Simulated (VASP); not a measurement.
# LaAgO3 in VASP: further runs, part 2 of 2

VASP 6.6.1.

### Step 3. Single point, PBEsol

This run uses another cell than the first one, of 13.18 Å³/atom.

INCAR reads:

```
SYSTEM = LaAgO3
ALGO = Normal ; EDIFF = 1E-7
ENCUT = 520 ; GGA = PS
ISIF = 2 ; ISMEAR = 1
LASPH = .True. ; LCHARG = .False.
LREAL = .False. ; LWAVE = .False.
NBANDS = 28 ; NELM = 100
PREC = Accurate ; SIGMA = 0.1
```

KPOINTS reads:

```
k-points
0
Gamma
  9 9 9
  0 0 0
```

POSCAR reads:

```
LaAgO3
1.0
    4.1084440000      0.0000000000      0.0000000000
    0.0000000000      4.1084440000      0.0000000000
    0.0000000000      0.0000000000      3.9030218000
La Ag O
1 1 3
Direct
    0.5000000000      0.5000000000      0.5000000000
    0.0000000000      0.0000000000      0.0000000000
    0.5000000000      0.0000000000      0.0000000000
    0.0000000000      0.5000000000      0.0000000000
    0.0000000000      0.0000000000      0.5000000000
```

Potentials or basis: VASP PAW PBE potentials, release 64 (La, Ag, O).

Started as:

```sh
$ cat potpaw_PBE.64/La/POTCAR potpaw_PBE.64/Ag/POTCAR potpaw_PBE.64/O/POTCAR > POTCAR
$ mpirun -np 1 vasp_std > vasp.out
```

OUTCAR:

```text
SYSTEM = LaAgO3
   EDIFF = 1E-7
   ENCUT = 520
   GGA = PS
   ISIF = 2
   ISMEAR = 1
   LASPH = .True.
   LREAL = .False.
   NELM = 100
   PREC = Accurate

 ion  position               nearest neighbor table
   1  0.500  0.500  0.500-   2 3.50   2 3.50   2 3.50   2 3.50   2 3.50   2 3.50   2 3.50   2 3.50

   2  0.000  0.000  0.000-   5 1.95   5 1.95   3 2.05   4 2.05   4 2.05   3 2.05   1 3.50   1 3.50
                             1 3.50   1 3.50   1 3.50   1 3.50   1 3.50   1 3.50
   3  0.500  0.000  0.000-   2 2.05   2 2.05
   4  0.000  0.500  0.000-   2 2.05   2 2.05
   5  0.000  0.000  0.500-   2 1.95   2 1.95

  LATTYP: Found a simple tetragonal cell.
 ALAT       =     4.1084440000
 C/A-ratio  =     0.9500000000

  Lattice vectors:

 A1 = (   4.1084440000,   0.0000000000,   0.0000000000)
 A2 = (   0.0000000000,   4.1084440000,   0.0000000000)
 A3 = (   0.0000000000,   0.0000000000,   3.9030218000)

Analysis of symmetry for initial positions (statically):
=====================================================================
 Subroutine PRICEL returns:
 Original cell was already a primitive cell.

 Routine SETGRP: Setting up the symmetry group for a
 simple tetragonal supercell.

 Subroutine GETGRP returns: Found 16 space group operations
 (whereof 16 operations were pure point group operations)
 out of a pool of 16 trial point group operations.

The static configuration has the point symmetry D_4h.

Analysis of symmetry for dynamics (positions and initial velocities):
=====================================================================
 Subroutine PRICEL returns:
 Original cell was already a primitive cell.

 Routine SETGRP: Setting up the symmetry group for a
 simple tetragonal supercell.

 Subroutine GETGRP returns: Found 16 space group operations
 (whereof 16 operations were pure point group operations)
[... 122 lines left out ...]
   EFERMI =   0.00;   METHOD = LEGACY
   ISMEAR =     1;   SIGMA  =   0.10  broadening in eV -4-tet -1-fermi 0-gaus
   EFERMI_NEDOS =   21; number of points for ismear=-14 and -15
   IALGO  =     38    algorithm
   IMIX   =      4    mixing-type and parameters
     AMIX     =   0.40;   BMIX     =  1.00
     AMIX_MAG =   1.60;   BMIX_MAG =  1.00
  volume/ion in A,a.u.               =      13.18        88.92
  Fermi-wavevector in a.u.,A,eV,Ry     =   1.386254  2.619641 26.146331  1.921701
  Thomas-Fermi vector in A             =   2.510587
   LORBIT       =      0    0 simple, 1 ext, 2 COOP (PROOUT), +10 PAW based schemes
   GGA     = PS    functional components
   LHFCALC =     F    Hartree Fock is set to
   AEXX    =    0.0000 exact exchange contribution
   IVDW    =     0    specifies the selected vdW correction
   LEPSILON=     F    determine dielectric tensor
   LRPA    =     F    only Hartree local field effects (RPA)
 non-spin polarized calculation
 Methfessel and Paxton  Order N= 1 SIGMA  =   0.10
  energy-cutoff  :      520.00
  volume of cell :       65.88
 maximum number of plane-waves:      1793
 NGX is ok and might be reduce to    32
   NGX = 15   NGY = 15   NGZ = 15

 number of electron      40.0000017 magnetization

 Free energy of the ion-electron system (eV)
  ---------------------------------------------------
  ext. energy  EPLUGINS =         0.00000000
  ---------------------------------------------------
  free energy    TOTEN  =       -32.14840085 eV

  energy without entropy =      -32.14865615  energy(sigma->0) =      -32.14848595

 E-fermi :   8.1082     XC(G=0): -11.6940

 val. band max:        8.0794036995   @ k =   0.4444   0.1111   0.0000
 cond. band min:       8.1296091729   @ k =   0.3333   0.2222   0.4444
 fundamental gap:      0.0502054734
 Fermi energy:         8.1082108751

 k-point     1 :       0.0000    0.0000    0.0000
  band No.  band energies     occupation
      1     -24.6881      2.00000
      2     -10.8598      2.00000
      3      -9.9152      2.00000
      4      -9.7792      2.00000
      5      -8.1983      2.00000
      6      -8.1983      2.00000
[... 733 lines left out ...]
     27      10.3100      0.00000
     28      10.3949      0.00000

 [... further k-points ...]
[... 5 lines left out ...]
  --------------------------------------------------------------------------------------
  -------------------------------------------------------------------------------------
  Total       -1.8257617     -1.8257617      3.3503638      0.0000000      0.0000000      0.0000000
  in kB      -44.4016337    -44.4016337     81.4792129      0.0000000      0.0000000      0.0000000
  external PRESSURE =      -2.4413515 kB  Pullay stress =       0.0000000 kB

 VOLUME and BASIS-vectors are now :
 -----------------------------------------------------------------------------
  energy-cutoff  :      520.00
  volume of cell :       65.88
      direct lattice vectors                 reciprocal lattice vectors
     4.108444000  0.000000000  0.000000000     0.243401151  0.000000000  0.000000000
     0.000000000  4.108444000  0.000000000     0.000000000  0.243401151  0.000000000
     0.000000000  0.000000000  3.903021800     0.000000000  0.000000000  0.256211738

 POSITION                                       TOTAL-FORCE (eV/Angst)
 -----------------------------------------------------------------------------------
      2.05422      2.05422      1.95151         0.000000      0.000000      0.000000
      0.00000      0.00000      0.00000         0.000000      0.000000      0.000000
      2.05422      0.00000      0.00000         0.000000      0.000000      0.000000
      0.00000      2.05422      0.00000         0.000000      0.000000      0.000000
      0.00000      0.00000      1.95151         0.000000      0.000000      0.000000
 -----------------------------------------------------------------------------------
    total drift:                                0.000000      0.000000     -0.000000

  FREE ENERGIE OF THE ION-ELECTRON SYSTEM (eV)
  ---------------------------------------------------
  free  energy   TOTEN  =       -32.1484008550 eV

  energy  without entropy=      -32.1486561538  energy(sigma->0) =      -32.14848595
```

OSZICAR:

```text
N       E                     dE             d eps       ncg     rms          rms(c)
DAV:   1     0.347555390508E+03    0.34756E+03   -0.18487E+04  5012   0.220E+03
DAV:   2     0.318017203224E+02   -0.31575E+03   -0.28597E+03  4668   0.368E+02
DAV:   3    -0.333941171282E+02   -0.65196E+02   -0.60505E+02  6332   0.158E+02
DAV:   4    -0.381412720205E+02   -0.47472E+01   -0.45832E+01  7128   0.435E+01
DAV:   5    -0.382990244563E+02   -0.15775E+00   -0.15728E+00  6324   0.596E+00    0.268E+01
DAV:   6    -0.326103176508E+02    0.56887E+01   -0.45240E+01  5936   0.505E+01    0.204E+01
DAV:   7    -0.321911651136E+02    0.41915E+00   -0.57526E+00  5724   0.236E+01    0.114E+01
DAV:   8    -0.322354990600E+02   -0.44334E-01   -0.22965E+00  6124   0.881E+00    0.370E+00
DAV:   9    -0.321619387817E+02    0.73560E-01   -0.24726E-01  6744   0.353E+00    0.114E+00
DAV:  10    -0.321508120236E+02    0.11127E-01   -0.57352E-02  6304   0.128E+00    0.495E-01
DAV:  11    -0.321486284667E+02    0.21836E-02   -0.95327E-03  6504   0.534E-01    0.202E-01
DAV:  12    -0.321483998712E+02    0.22860E-03   -0.31504E-03  7056   0.338E-01    0.357E-02
DAV:  13    -0.321484134384E+02   -0.13567E-04   -0.96528E-05  7176   0.668E-02    0.332E-02
DAV:  14    -0.321483998292E+02    0.13609E-04   -0.11075E-04  5560   0.529E-02    0.511E-03
DAV:  15    -0.321484005832E+02   -0.75401E-06   -0.98996E-06  7588   0.243E-02    0.352E-03
DAV:  16    -0.321484007618E+02   -0.17857E-06   -0.14748E-06  6004   0.746E-03    0.136E-03
DAV:  17    -0.321484008550E+02   -0.93171E-07   -0.42940E-07  6280   0.415E-03
   1 F= -.32148401E+02 E0= -.32148486E+02  d E =0.255299E-03
```

Run time: 4.6 min. Hardware: 1 thread of Oxide Virtual Turin-like, shared host; peak memory 0.27 GiB.

What came out:

* Free energy: -32.1484 eV
* Pressure: -0.2 GPa
* Band gap on the k mesh: zero (bands 20 and 21 overlap by 3.99 eV)

Caveat: the stress differs along the axes, from -4 to 8 GPa; the PAW data sets were made with another functional, which shifts forces and pressure a little; spin-orbit coupling is left out, which moves the levels of the heavy elements.

### Step 4. Single point, PBEsol

This run uses another cell than the first one, of 13.52 Å³/atom.

INCAR reads:

```
SYSTEM = LaAgO3
PREC = Accurate
ENCUT = 520
EDIFF = 1E-7
ISMEAR = 1
SIGMA = 0.1
LREAL = .FALSE.
LASPH = .TRUE.
NELM = 100
ALGO = Normal
ISIF = 2
LWAVE = .FALSE.
LCHARG = .FALSE.
GGA = PS
NBANDS = 28
```

KPOINTS reads:

```
regular mesh
0
G
  9 9 9
  0 0 0
```

Changes to POSCAR since step 3:

```diff
@@ -4,3 +4,3 @@
     0.0000000000      4.1084440000      0.0000000000
-    0.0000000000      0.0000000000      3.9030218000
+    0.0000000000      0.0000000000      4.0057329000
 La Ag O
```

Started as:

```sh
$ cat potpaw_PBE.64/La/POTCAR potpaw_PBE.64/Ag/POTCAR potpaw_PBE.64/O/POTCAR > POTCAR
$ mpirun -np 1 vasp_std > vasp.out
```

Run time: 3.6 min. Hardware: 1 thread of Oxide Virtual Turin-like, shared host; peak memory 0.27 GiB.

Results (log left out):

| Item | Value |
| --- | --- |
| Free energy | -32.1870 eV |
| Pressure | -4.7 GPa |
| Band gap on the k mesh | zero (bands 20 and 21 overlap by 3.97 eV) |

Stress tensor (GPa, compression positive):
```
-6.50  0.00  0.00
 0.00 -6.50  0.00
 0.00  0.00 -1.13
```

Levels at points of the mesh, in eV from the Fermi level:
| k point | band 18 | band 19 | band 20 | band 21 | band 22 | band 23 |
| --- | --- | --- | --- | --- | --- | --- |
| (0.00, 0.00, 0.00) | -2.74 | -2.03 | -1.99 | -1.99 | 1.40 | 1.67 |

Caveat: the stress differs along the axes, from -6 to -1 GPa; the PAW data sets were made with another functional, which shifts forces and pressure a little; spin-orbit coupling is left out, which moves the levels of the heavy elements.

### Step 5. Single point, PBEsol

This run uses another cell than the first one, of 14.22 Å³/atom.

Changes to INCAR since step 4:

```diff
@@ -8,3 +8,3 @@
 LASPH = .TRUE.
-NELM = 100
+NELM = 80
 ALGO = Normal
```

KPOINTS is that of step 4.

Changes to POSCAR since step 4:

```diff
@@ -4,3 +4,3 @@
     0.0000000000      4.1084440000      0.0000000000
-    0.0000000000      0.0000000000      4.0057329000
+    0.0000000000      0.0000000000      4.2111551000
 La Ag O
```

Potentials or basis: VASP PAW PBE potentials, release 64 (La, Ag, O).

Started as:

```sh
$ cat potpaw_PBE.64/La/POTCAR potpaw_PBE.64/Ag/POTCAR potpaw_PBE.64/O/POTCAR > POTCAR
$ mpirun -np 1 vasp_std > vasp.out
```

OUTCAR:

```text
SYSTEM = LaAgO3
   PREC = Accurate
   ENCUT = 520
   EDIFF = 1E-7
   ISMEAR = 1
   LREAL = .FALSE.
   LASPH = .TRUE.
   NELM = 80
   ISIF = 2
   GGA = PS

 ion  position               nearest neighbor table
   1  0.500  0.500  0.500-   2 3.59   2 3.59   2 3.59   2 3.59   2 3.59   2 3.59   2 3.59   2 3.59

   2  0.000  0.000  0.000-   3 2.05   4 2.05   4 2.05   3 2.05   5 2.11   5 2.11   1 3.59   1 3.59
                             1 3.59   1 3.59   1 3.59   1 3.59   1 3.59   1 3.59
   3  0.500  0.000  0.000-   2 2.05   2 2.05
   4  0.000  0.500  0.000-   2 2.05   2 2.05
   5  0.000  0.000  0.500-   2 2.11   2 2.11

  LATTYP: Found a simple tetragonal cell.
 ALAT       =     4.1084440000
 C/A-ratio  =     1.0250000000

  Lattice vectors:

 A1 = (   4.1084440000,   0.0000000000,   0.0000000000)
 A2 = (   0.0000000000,   4.1084440000,   0.0000000000)
 A3 = (   0.0000000000,   0.0000000000,   4.2111551000)

Analysis of symmetry for initial positions (statically):
=====================================================================
 Subroutine PRICEL returns:
 Original cell was already a primitive cell.

 Routine SETGRP: Setting up the symmetry group for a
 simple tetragonal supercell.

[... 170 lines left out ...]

  energy without entropy =      -32.01796071  energy(sigma->0) =      -32.01841463

 E-fermi :   6.9369     XC(G=0): -11.2883

 val. band max:        6.9328973086   @ k =   0.2222   0.2222   0.3333
 cond. band min:       6.9710282537   @ k =   0.4444   0.0000   0.1111
 fundamental gap:      0.0381309451
 Fermi energy:         6.9369498877

 k-point     1 :       0.0000    0.0000    0.0000
  band No.  band energies     occupation
      1     -25.8378      2.00000
      2     -11.2972      2.00000
      3     -10.4411      2.00000
      4     -10.3678      2.00000
      5      -9.3117      2.00000
      6      -9.2882      2.00000
[... 733 lines left out ...]
     27       9.0705      0.00000
     28       9.1379      0.00000

 [... further k-points ...]
[... 5 lines left out ...]
  --------------------------------------------------------------------------------------
  -------------------------------------------------------------------------------------
  Total       -4.4004214     -4.4004214     -5.9957391      0.0000000      0.0000000      0.0000000
  in kB      -99.1856560    -99.1856560   -135.1441731      0.0000000      0.0000000      0.0000000
  external PRESSURE =    -111.1718284 kB  Pullay stress =       0.0000000 kB

 VOLUME and BASIS-vectors are now :
 -----------------------------------------------------------------------------
  energy-cutoff  :      520.00
  volume of cell :       71.08
      direct lattice vectors                 reciprocal lattice vectors
     4.108444000  0.000000000  0.000000000     0.243401151  0.000000000  0.000000000
     0.000000000  4.108444000  0.000000000     0.000000000  0.243401151  0.000000000
     0.000000000  0.000000000  4.211155100     0.000000000  0.000000000  0.237464538

 POSITION                                       TOTAL-FORCE (eV/Angst)
 -----------------------------------------------------------------------------------
      2.05422      2.05422      2.10558         0.000000      0.000000      0.000000
      0.00000      0.00000      0.00000         0.000000      0.000000      0.000000
      2.05422      0.00000      0.00000         0.000000      0.000000      0.000000
      0.00000      2.05422      0.00000         0.000000      0.000000      0.000000
      0.00000      0.00000      2.10558         0.000000      0.000000      0.000000
 -----------------------------------------------------------------------------------
    total drift:                                0.000000      0.000000     -0.000000

  FREE ENERGIE OF THE ION-ELECTRON SYSTEM (eV)
  ---------------------------------------------------
  free  energy   TOTEN  =       -32.0186415941 eV

  energy  without entropy=      -32.0179607102  energy(sigma->0) =      -32.01841463
```

stdout:

```text
POSCAR found type information on POSCAR LaAgO
 POSCAR found :  3 types and       5 ions
 scaLAPACK will be used
 -----------------------------------------------------------------------------
|                                                                             |
|                                                                             |
|     You enforced a specific xc type in the INCAR file but a different       |
|     I HOPE YOU KNOW WHAT YOU ARE DOING!                                     |
|                                                                             |
 -----------------------------------------------------------------------------

 LDA part: xc-table for (Slater+PW92), standard interpolation
 POSCAR, INCAR and KPOINTS ok, starting setup
 FFT: planning ... GRIDC
 FFT: planning ... GRID_SOFT
 FFT: planning ... GRID
 WAVECAR not read
 entering main loop
```

It took 3.4 min on 1 thread of Oxide Virtual Turin-like, shared host; peak memory 0.27 GiB.

What came out:

| Property | Result |
| --- | --- |
| Free energy | -32.0186 eV |
| Pressure | -11.1 GPa |
| Band gap on the k mesh | zero (bands 20 and 21 overlap by 3.63 eV) |

Levels at points of the mesh, in eV from the Fermi level:
```
           k point  band 16  band 17  band 18  band 19  band 20  band 21  band 22  band 23  band 24  band 25
(0.00, 0.00, 0.00)    -2.45    -2.42    -2.42    -1.78    -1.78    -1.74     1.56     1.81     2.03     2.14
```

Caveat: the cell stands under tension; the PAW data sets were made with another functional, which shifts forces and pressure a little; spin-orbit coupling is left out, which moves the levels of the heavy elements.

### Step 6. Single point, PBEsol

This run uses another cell than the first one, of 14.56 Å³/atom.

INCAR reads:

```
SYSTEM = LaAgO3
PREC = Accurate
ENCUT = 520
EDIFF = 1E-7
ISMEAR = 1
SIGMA = 0.1
LREAL = .False.
LASPH = .True.
NELM = 100
ALGO = Normal
ISIF = 2
LWAVE = .False.
LCHARG = .True.
GGA = PS
LELF = .True.
LVHAR = .True.
NBANDS = 28
```

KPOINTS reads:

```
regular mesh
0
Gamma
  9 9 9
  0 0 0
```

Changes to POSCAR since step 5:

```diff
@@ -4,3 +4,3 @@
     0.0000000000      4.1084440000      0.0000000000
-    0.0000000000      0.0000000000      4.2111551000
+    0.0000000000      0.0000000000      4.3138662000
 La Ag O
```

Potentials or basis: VASP PAW PBE potentials, release 64 (La, Ag, O).

Started as:

```sh
$ cat potpaw_PBE.64/La/POTCAR potpaw_PBE.64/Ag/POTCAR potpaw_PBE.64/O/POTCAR > POTCAR
$ mpirun -np 1 vasp_std > vasp.out
```

Run time: 2.7 min. Hardware: 1 thread of Oxide Virtual Turin-like, shared host; peak memory 0.27 GiB.

Results (log left out):

```yaml
Free_energy: -31.8537 eV
Pressure: -13.4 GPa
Band_gap_on_the_k_mesh: zero (bands 20 and 21 overlap by 3.30 eV)
```

Stress tensor (GPa, compression positive):
```
-11.53   0.00   0.00
  0.00 -11.53   0.00
  0.00   0.00 -17.10
```

Levels at points of the mesh, in eV from the Fermi level:
```csv
k point,band 18,band 19,band 20,band 21,band 22,band 23
"(0.00, 0.00, 0.00)",-2.27,-1.67,-1.67,-1.60,1.52,1.98
```

Caveat: the stress differs along the axes, from -17 to -12 GPa; the PAW data sets were made with another functional, which shifts forces and pressure a little; spin-orbit coupling is left out, which moves the levels of the heavy elements.

### Step 7. Summary

| cell | gap on the mesh (eV) | pressure (GPa) |
| --- | --- | --- |
| a = 4.108 Å, 5 atoms | none | -8.2 |
| a = 4.108, b = 4.108, c = 3.903 Å, 5 atoms | none | -0.2 |
| a = 4.108, b = 4.108, c = 4.006 Å, 5 atoms | none | -4.7 |
| a = 4.108, b = 4.108, c = 4.211 Å, 5 atoms | none | -11.1 |
| a = 4.108, b = 4.108, c = 4.314 Å, 5 atoms | none | -13.4 |

Alike in all rows: task single point; level PBEsol; potentials or basis VASP PAW PBE potentials, release 64 (La, Ag, O); no spin polarisation; k mesh 9 × 9 × 9; cutoff (eV) 520; smearing methfessel-paxton 0.1 eV.

Caveats: the PAW data sets were made with another functional, which shifts forces and pressure a little; spin-orbit coupling is left out, which moves the levels of the heavy elements; the cell stands under tension (at least some runs); the stress differs along the axes, from -4 to 8 GPa (at least some runs); the stress differs along the axes, from -6 to -1 GPa (at least some runs); the stress differs along the axes, from -17 to -12 GPa (at least some runs).

Total energies depend on the potentials used, so only differences within one code and one set of settings carry meaning.

The gap in the log of VASP goes by the Fermi energy; the results here count the filled bands.